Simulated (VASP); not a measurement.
# TlNi2S2: input slips in a relaxation and what they do

Aim: see how common mistakes in a VASP relaxation show up, on TlNi2S2. The starting structure is a measured crystal structure from the Crystallography Open Database. The first relaxation on each setting starts from this cell expanded by 3 % in volume.

Method: Kohn-Sham DFT with plane waves and PAW; PBEsol, in VASP 6.6.1.

### Step 1. Set-up

Symmetry: I4/mmm, No. 139, tetragonal system. The conventional cell has a = 3.792 Å, b = 3.792 Å, c = 12.770 Å, α = 90.00°, β = 90.00°, γ = 90.00°. Tl has 8 S at 3.22 Å nearest. Nearest to Ni lie 4 S at 2.36 Å. Nearest to S lie 4 Ni at 2.36 Å and 4 Tl at 3.22 Å. Farther neighbours and most contacts between anions are not listed.

Structure file:

```xyz
5
Lattice="0.0000 -3.7920 0.0000 -3.7920 0.0000 0.0000 1.8960 -1.8960 -6.3850" Properties=species:S:1:pos:R:3 pbc="T T T"
Tl    0.0000    0.0000    0.0000
Ni    0.0000   -1.8960   -3.1925
Ni   -1.8960   -3.7920   -3.1925
S     0.0000   -3.7920   -4.5972
S    -1.8960   -1.8960   -1.7878
```

### Step 2. Reference relaxation

This run starts from the cell of an earlier relaxation, which isn't shown; the restart sets up the plane waves anew.

Input file INCAR:

```
SYSTEM = TlNi2S2
PREC = Accurate
ENCUT = 450
EDIFF = 1E-06
NELM = 100
ISMEAR = 1
SIGMA = 0.15
LREAL = .FALSE.
ALGO = Normal
GGA = PS
NBANDS = 31
ISPIN = 2
MAGMOM = 0 1 -1 0 0
LASPH = .TRUE.
LMAXMIX = 4
LORBIT = 11
LWAVE = .FALSE.
LCHARG = .FALSE.
KPAR = 8
IBRION = 2
NSW = 50
ISIF = 3
EDIFFG = -0.006
```

Input file POSCAR:

```
TlNi2S2
1.0
    0.0000000000     -3.7228743269      0.0000000000
   -3.7228743269      0.0000000000      0.0000000000
    1.8614371635     -1.8614371635     -6.2421966338
Tl Ni S
1 2 2
Direct
    0.0000000000      0.0000000000      0.0000000000
    0.2500000000      0.2500000000      0.5000000000
    0.7500000000      0.7500000000      0.5000000000
    0.6534188903      0.3465811097      0.6931622194
    0.3465811097      0.6534188903      0.3068377806
```

Input file KPOINTS:

```
Automatic mesh
0
Gamma
8 8 8
0 0 0
```

PAW data sets: Tl_d, Ni and S (PBE family, release 64).

Started as:

```sh
> mpirun -np 8 vasp_std
```

What it wrote:

```text
[banner, memory and clock lines left out]
running    8 mpi-ranks, on    1 nodes
 distrk:  each k-point on    1 cores,    8 groups
 distr:  one band on    1 cores,    1 groups

 POSCAR found type information on POSCAR TlNiS
 POSCAR found :  3 types and       5 ions
|                                                                             |
|           W    W    AA    RRRRR   N    N  II  N    N   GGGG   !!!           |
|           W    W   A  A   R    R  NN   N  II  NN   N  G    G  !!!           |
|           W    W  A    A  R    R  N N  N  II  N N  N  G       !!!           |
|           W WW W  AAAAAA  RRRRR   N  N N  II  N  N N  G  GGG   !            |
|           WW  WW  A    A  R   R   N   NN  II  N   NN  G    G                |
|           W    W  A    A  R    R  N    N  II  N    N   GGGG   !!!           |
|                                                                             |
|     For optimal performance we recommend to set                             |
|       NCORE = 2 up to number-of-cores-per-socket                            |
|     NCORE specifies how many cores store one orbital (NPAR=cpu/NCORE).      |
|     This setting can greatly improve the performance of VASP for DFT.       |
|     The default, NCORE=1 might be grossly inefficient on modern             |
|     multi-core architectures or massively parallel machines. Do your        |
|     Unfortunately you need to use the default for GW and RPA                |
|     calculations (for HF NCORE is supported but not extensively tested      |
|     yet).                                                                   |
|                                                                             |

|                                                                             |
|               ----> ADVICE to this user running VASP <----                  |
|                                                                             |
|     You enforced a specific xc type in the INCAR file but a different       |
|     [... a line on the potential file left out ...]
|     I HOPE YOU KNOW WHAT YOU ARE DOING!                                     |
|                                                                             |

 LDA part: xc-table for (Slater+PW92), standard interpolation
 POSCAR, INCAR and KPOINTS ok, starting setup
 FFT: planning ... GRIDC
 FFT: planning ... GRID_SOFT
 FFT: planning ... GRID
 WAVECAR not read
 entering main loop
       N       E                     dE             d eps       ncg     rms          rms(c)
DAV:   1     0.314106697522E+03    0.31411E+03   -0.18728E+04  7316   0.139E+03
DAV:   2    -0.950726932249E+00   -0.31506E+03   -0.29902E+03  7575   0.335E+02
DAV:   3    -0.268806243341E+02   -0.25930E+02   -0.25212E+02  8681   0.106E+02
DAV:   4    -0.277782304682E+02   -0.89761E+00   -0.89365E+00  8411   0.193E+01
DAV:   5    -0.278107493744E+02   -0.32519E-01   -0.32504E-01  9295   0.387E+00    0.210E+01
DAV:   6    -0.312417270075E+02   -0.34310E+01   -0.46236E+01  8852   0.946E+01    0.255E+01
DAV:   7    -0.255215856269E+02    0.57201E+01   -0.16468E+01  8502   0.756E+01    0.748E+00
DAV:   8    -0.256365832158E+02   -0.11500E+00   -0.28011E+00 10895   0.168E+01    0.375E+00
DAV:   9    -0.255409915228E+02    0.95592E-01   -0.43121E-01  9448   0.820E+00    0.103E+00
DAV:  10    -0.255394652118E+02    0.15263E-02   -0.29288E-02 10655   0.125E+00    0.670E-01
DAV:  11    -0.255392920800E+02    0.17313E-03   -0.37024E-03 10480   0.528E-01    0.367E-01
DAV:  12    -0.255389625030E+02    0.32958E-03   -0.16864E-03 10297   0.608E-01    0.858E-02
DAV:  13    -0.255390028442E+02   -0.40341E-04   -0.35297E-04  8403   0.127E-01    0.484E-02
DAV:  14    -0.255390061295E+02   -0.32853E-05   -0.13405E-05 10697   0.321E-02    0.280E-02
DAV:  15    -0.255390044844E+02    0.16451E-05   -0.66830E-06  8538   0.355E-02    0.998E-03
DAV:  16    -0.255390046793E+02   -0.19482E-06   -0.16872E-06  5205   0.144E-02
   1 F= -.25539005E+02 E0= -.25538447E+02  d E =-.255390E+02  mag=    -0.0000
 curvature:   0.00 expect dE= 0.000E+00 dE for cont linesearch  0.000E+00
 trial: gam= 0.00000 g(F)=  0.188E-05 g(S)=  0.526E-06 ort = 0.000E+00 (trialstep = 0.100E+01)
 search vector abs. value=  0.241E-05
 reached required accuracy - stopping structural energy minimisation
```

Elapsed: 22 s, on 8 MPI ranks of Intel Xeon 6975P-C (Granite Rapids), shared host; peak memory 3 GiB.

Lines that name or quote the potential files are left out of all logs, and their timing lines are given in words.

OUTCAR, selected parts (step 2):

```text
ion  position               nearest neighbor table
   1  0.000  0.000  0.000-   4 3.26   5 3.26   5 3.26   4 3.26   4 3.26   5 3.26   5 3.26   4 3.26

  LATTYP: Found a body centered tetragonal cell.
 ALAT       =     3.7228743269
 C/A-ratio  =     3.3534286069

 Subroutine GETGRP returns: Found 16 space group operations
 (whereof 16 operations were pure point group operations)

The static configuration has the point symmetry D_4h.

 Found     59 irreducible k-points:

   k-points           NKPTS =     59   k-points in BZ     NKDIM =     59   number of bands    NBANDS=     31

   dimension x,y,z NGX =    28 NGY =   28 NGZ =   48
   dimension x,y,z NGXF=    56 NGYF=   56 NGZF=   96

   ENCUT  =  450.0 eV  33.07 Ry    5.75 a.u.   6.44  6.44 11.72*2*pi/ulx,y,z

   NELECT =      45.0000    total number of electrons

 k-points in reciprocal lattice and weights: Automatic mesh
   0.00000000  0.00000000  0.00000000       0.002
   0.12500000  0.00000000 -0.00000000       0.016
   0.25000000  0.00000000 -0.00000000       0.016
   0.37500000  0.00000000 -0.00000000       0.016
   0.50000000  0.00000000 -0.00000000       0.008
   0.12500000  0.12500000  0.00000000       0.008
   0.25000000  0.12500000 -0.00000000       0.031
   0.37500000  0.12500000 -0.00000000       0.031
   0.50000000  0.12500000 -0.00000000       0.031
[...]
-0.12500000  0.12500000  0.37500000       0.008
   0.00000000  0.00000000  0.50000000       0.002

 average (electrostatic) potential at core
       1 -81.9548       2 -84.1270       3 -84.1270       4 -85.3815       5 -85.3815

 E-fermi :   7.2056

 spin component 1
 k-point     1 :       0.0000    0.0000    0.0000
  band No.  band energies     occupation
    ...
     17       5.7630      1.00000
     18       5.8344      1.00000
     19       6.1417      1.00000
     20       6.1417      1.00000
     21       6.5635      1.00000
     22       7.8545     -0.00000
     23       7.8545     -0.00000
     24       7.9128     -0.00000
     25       9.1968     -0.00000
     26      11.5628      0.00000
    ...

 k-point     2 :       0.1250    0.0000   -0.0000
  band No.  band energies     occupation
    ...
     17       5.6633      1.00000
     18       5.7443      1.00000
     19       5.8784      1.00000
     20       5.9876      1.00000
     21       6.6992      1.00001
     22       7.7678     -0.00000
     23       7.8823     -0.00000
     24       7.9073     -0.00000
     25       9.4905     -0.00000
     26      11.2154      0.00000
    ...

 k-point     3 :       0.2500    0.0000   -0.0000
  band No.  band energies     occupation
    ...
     17       5.4460      1.00000
     18       5.5009      1.00000
     19       5.5879      1.00000
     20       5.6790      1.00000
     21       6.9465      1.01738
     22       7.5946     -0.00075
     23       7.7520     -0.00000
     24       7.9056     -0.00000
     25       9.7009     -0.00000
     26      10.0902     -0.00000
    ...

 k-point     4 :       0.3750    0.0000   -0.0000
  band No.  band energies     occupation
    ...
     17       5.2003      1.00000
     18       5.2922      1.00000
     19       5.3056      1.00000
     20       5.4521      1.00000
     21       7.1017      0.95716
     22       7.2372      0.32564
     23       7.7066     -0.00001
     24       7.8030     -0.00000
     25       9.1269     -0.00000
     26      10.5370      0.00000
    ...

 k-point     5 :       0.5000    0.0000   -0.0000
  band No.  band energies     occupation
    ...
     17       4.8723      1.00000
     18       5.0589      1.00000
     19       5.2242      1.00000
     20       5.4608      1.00000
     21       6.8429      1.00166
     22       7.5404     -0.00352
     23       7.5582     -0.00219
     24       7.7390     -0.00000
     25       8.8733     -0.00000
     26      11.2528      0.00000
    ...

 k-point     6 :       0.1250    0.1250    0.0000
  band No.  band energies     occupation
    ...
     17       5.5914      1.00000
     18       5.6734      1.00000
     19       5.7225      1.00000
     20       5.8098      1.00000
     21       6.7133      1.00002
     22       7.3472     -0.01836
     23       7.8402     -0.00000
     24       8.1213     -0.00000
     25       9.9595     -0.00000
     26      11.2599      0.00000
    ...

  Total       -0.0022791     -0.0022791     -0.0066466      0.0000000     -0.0000000      0.0000000
  in kB       -0.0422066     -0.0422066     -0.1230886      0.0000000     -0.0000000      0.0000000
  external PRESSURE =      -0.0691673 kB  Pullay stress =       0.0000000 kB

  energy-cutoff  :      450.00
  volume of cell :       86.52
      direct lattice vectors                 reciprocal lattice vectors
     0.000000000 -3.722874327  0.000000000     0.000000000 -0.268609658  0.080100008
    -3.722874327  0.000000000  0.000000000    -0.268609658  0.000000000 -0.080100008
     1.861437163 -1.861437163 -6.242196634     0.000000000  0.000000000 -0.160200016

 POSITION                                       TOTAL-FORCE (eV/Angst)
 -----------------------------------------------------------------------------------
      0.00000      0.00000      0.00000        -0.000000     -0.000000      0.000000
      0.00000     -1.86144     -3.12110         0.000000      0.000000     -0.000000
     -1.86144     -3.72287     -3.12110         0.000000     -0.000000      0.000000
      0.00000     -3.72287     -4.32685        -0.000000      0.000000      0.004417
     -1.86144     -1.86144     -1.91534         0.000000     -0.000000     -0.004417
 -----------------------------------------------------------------------------------
    total drift:                               -0.000000     -0.000000     -0.000000

  FREE ENERGIE OF THE ION-ELECTRON SYSTEM (eV)
  ---------------------------------------------------
  free  energy   TOTEN  =       -25.5390046793 eV

  energy  without entropy=      -25.5373326064  energy(sigma->0) =      -25.53844732

 reached required accuracy - stopping structural energy minimisation

 total charge
# of ion       s       p       d       tot
------------------------------------------
    1        1.262   0.206   9.667  11.135
    2        0.448   0.556   8.473   9.477
    3        0.448   0.556   8.473   9.477
    4        1.335   2.300   0.000   3.635
    5        1.335   2.300   0.000   3.635
--------------------------------------------------
tot          4.827   5.920  26.613  37.361

 magnetization (x)
# of ion       s       p       d       tot
------------------------------------------
    1        0.000   0.000   0.000   0.000
    2        0.000   0.000   0.000   0.000
    3       -0.000  -0.000  -0.000  -0.000
    4        0.000   0.000   0.000   0.000
    5        0.000   0.000   0.000   0.000
--------------------------------------------------
tot          0.000   0.000   0.000   0.000

[... 1 further part left out ...]
```

CONTCAR:

```
TlNi2S2
   1.00000000000000
     0.0000000000000000   -3.7228743269000000    0.0000000000000000
    -3.7228743269000000    0.0000000000000000    0.0000000000000000
     1.8614371635000000   -1.8614371635000000   -6.2421966337999999
  Tl              Ni              S
     1     2     2
Direct
     0.0000000000000000    0.0000000000000000    0.0000000000000000
     0.2500000000000000    0.2500000000000000    0.5000000000000000
     0.7500000000000000    0.7500000000000000    0.5000000000000000
     0.6534188903000029    0.3465811096999971    0.6931622194000013
     0.3465811096999971    0.6534188903000029    0.3068377805999987
```

The moments of the start collapse, so the state is non-magnetic; other starts or orders were not tried. The PAW data sets were made with PBE, which is usual practice but a small mismatch for other functionals. The run keeps the 16 symmetry operations of its start, so it cannot find a distortion of lower symmetry.

The reference relaxation ends at 17.303 Å³ an atom.

### Step 3. Relaxation with a smearing far too wide

A slip made on purpose: a smearing far too wide. Against step 2 the input has ISMEAR = 0 and SIGMA = 2 (also changed: NELM).

INCAR, as its differences from that of step 2:

```diff
@@ -4,5 +4,5 @@
 EDIFF = 1E-06
-NELM = 100
-ISMEAR = 1
-SIGMA = 0.15
+NELM = 60
+ISMEAR = 0
+SIGMA = 2
 LREAL = .FALSE.
```

Input file POSCAR:

```
TlNi2S2
1.0
    0.0000000000     -3.8295469963      0.0000000000
   -3.8295469963      0.0000000000      0.0000000000
    1.9147734982     -1.9147734982     -6.4482219334
Tl Ni S
1 2 2
Direct
    0.0000000000      0.0000000000      0.0000000000
    0.2500000000      0.2500000000      0.5000000000
    0.7500000000      0.7500000000      0.5000000000
    0.6400000000      0.3600000000      0.7200000000
    0.3600000000      0.6400000000      0.2800000000
```

KPOINTS is that of step 2.

Started as:

```sh
> mpirun -np 8 vasp_std
```

What it wrote:

```text
[banner, memory and clock lines left out]
running    8 mpi-ranks, on    1 nodes
[...]
[... a notice as in an earlier step ...]

 [... a notice as in an earlier step ...]

 LDA part: xc-table for (Slater+PW92), standard interpolation
 POSCAR, INCAR and KPOINTS ok, starting setup
[...]
entering main loop
       N       E                     dE             d eps       ncg     rms          rms(c)
DAV:   1     0.302659122230E+03    0.30266E+03   -0.18528E+04  7324   0.136E+03
DAV:   2    -0.484026662733E+01   -0.30750E+03   -0.29132E+03  7533   0.328E+02
DAV:   3    -0.310764936019E+02   -0.26236E+02   -0.25222E+02  8752   0.103E+02
DAV:   4    -0.320236307117E+02   -0.94714E+00   -0.94198E+00  8290   0.193E+01
[...]
DAV:  13    -0.287760317125E+02   -0.44995E-04   -0.42233E-04 10215   0.145E-01    0.535E-02
DAV:  14    -0.287760323594E+02   -0.64690E-06   -0.32446E-05 10133   0.547E-02    0.267E-02
DAV:  15    -0.287760322806E+02    0.78834E-07   -0.79540E-06  8972   0.296E-02
[...]
5 F= -.29008932E+02 E0= -.25963034E+02  d E =-.621896E-01  mag=    -0.0000
   7 F= -.29015026E+02 E0= -.25903461E+02  d E =-.436961E-02  mag=    -0.0000
   9 F= -.29022948E+02 E0= -.25932166E+02  d E =-.651658E-02  mag=    -0.0000
  11 F= -.29025385E+02 E0= -.25935241E+02  d E =-.895370E-02  mag=    -0.0000
  13 F= -.29025788E+02 E0= -.25944427E+02  d E =-.403165E-03  mag=    -0.0000
  15 F= -.29025596E+02 E0= -.25951068E+02  d E =-.211143E-03  mag=    -0.0000
  17 F= -.29025789E+02 E0= -.25944967E+02  d E =-.404491E-03  mag=    -0.0000
  19 F= -.29026017E+02 E0= -.25940674E+02  d E =-.227735E-03  mag=    -0.0000
  21 F= -.29026022E+02 E0= -.25940642E+02  d E =-.233253E-03  mag=    -0.0000
  23 F= -.29026024E+02 E0= -.25940100E+02  d E =-.234588E-03  mag=    -0.0000
  25 F= -.29026036E+02 E0= -.25941379E+02  d E =-.119057E-04  mag=     0.0000
  27 F= -.29026060E+02 E0= -.25940826E+02  d E =-.241872E-04  mag=     0.0000
  29 F= -.29026086E+02 E0= -.25939998E+02  d E =-.501994E-04  mag=     0.0000
  30 F= -.29026100E+02 E0= -.25938426E+02  d E =-.137302E-04  mag=    -0.0000
 trial-energy change:   -0.000014  1 .order   -0.000016   -0.000025   -0.000007
 step:   0.9850(harm=  0.9850)  dis= 0.00059  next Energy=   -29.026103 (dE=-0.176E-04)
 reached required accuracy - stopping structural energy minimisation
```

Run time: 6 min. Hardware: 8 MPI ranks; peak memory 3.4 GiB.

OUTCAR, selected parts (step 3):

```text
  Total        0.0060760      0.0060760      0.0158554      0.0000000      0.0000000     -0.0000000
  in kB        0.1038731      0.1038731      0.2710581      0.0000000      0.0000000     -0.0000000
  external PRESSURE =       0.1596014 kB  Pullay stress =       0.0000000 kB

 POSITION                                       TOTAL-FORCE (eV/Angst)
 -----------------------------------------------------------------------------------
      0.00000     -0.00000     -0.00000         0.000000     -0.000000      0.000000
      0.00000     -1.84925     -3.42566         0.000000     -0.000000      0.000000
     -1.84925     -3.69849     -3.42566        -0.000000      0.000000      0.000000
      0.00000     -3.69849     -4.75989         0.000000     -0.000000     -0.002888
     -1.84925     -1.84925     -2.09143        -0.000000      0.000000      0.002888
 -----------------------------------------------------------------------------------
    total drift:                                0.000000     -0.000000     -0.000000

  FREE ENERGIE OF THE ION-ELECTRON SYSTEM (eV)
  ---------------------------------------------------
  free  energy   TOTEN  =       -29.0260995470 eV

  energy  without entropy=      -22.8507526212  energy(sigma->0) =      -25.93842608

 magnetization (x)
# of ion       s       p       d       tot
------------------------------------------
    1        0.000   0.000   0.000   0.000
    2       -0.000  -0.000  -0.000  -0.000
    3        0.000   0.000   0.000   0.000
    4        0.000   0.000   0.000   0.000
    5        0.000   0.000   0.000   0.000
--------------------------------------------------
tot          0.000   0.000   0.000   0.000

[... 2 parts as in an earlier step ...]

[... 2 further parts left out ...]
[key lines of the parts left out:]
E-fermi :   6.4352
```

Logs of long relaxations may skip ionic steps without a mark.

With a smearing far too wide the cell ends at 18.744 Å³ an atom, +8.33 % from the reference, a by -0.7 % and c by +9.8 %.

(Part 1 of 2 ends here.)

[Lines on the potential files, build, host, timing and source positions are cut from VASP's logs without a mark.]

[Logs are printed without paths, hosts, clocks, repeated set-up lines and the standing remarks that a program may print on its own settings, such as how far it seeks lower states.]

[Hosts, paths, dates, database ids (printed as entryN), source tags and the programs' standing remarks are cut or masked in the printed files.]
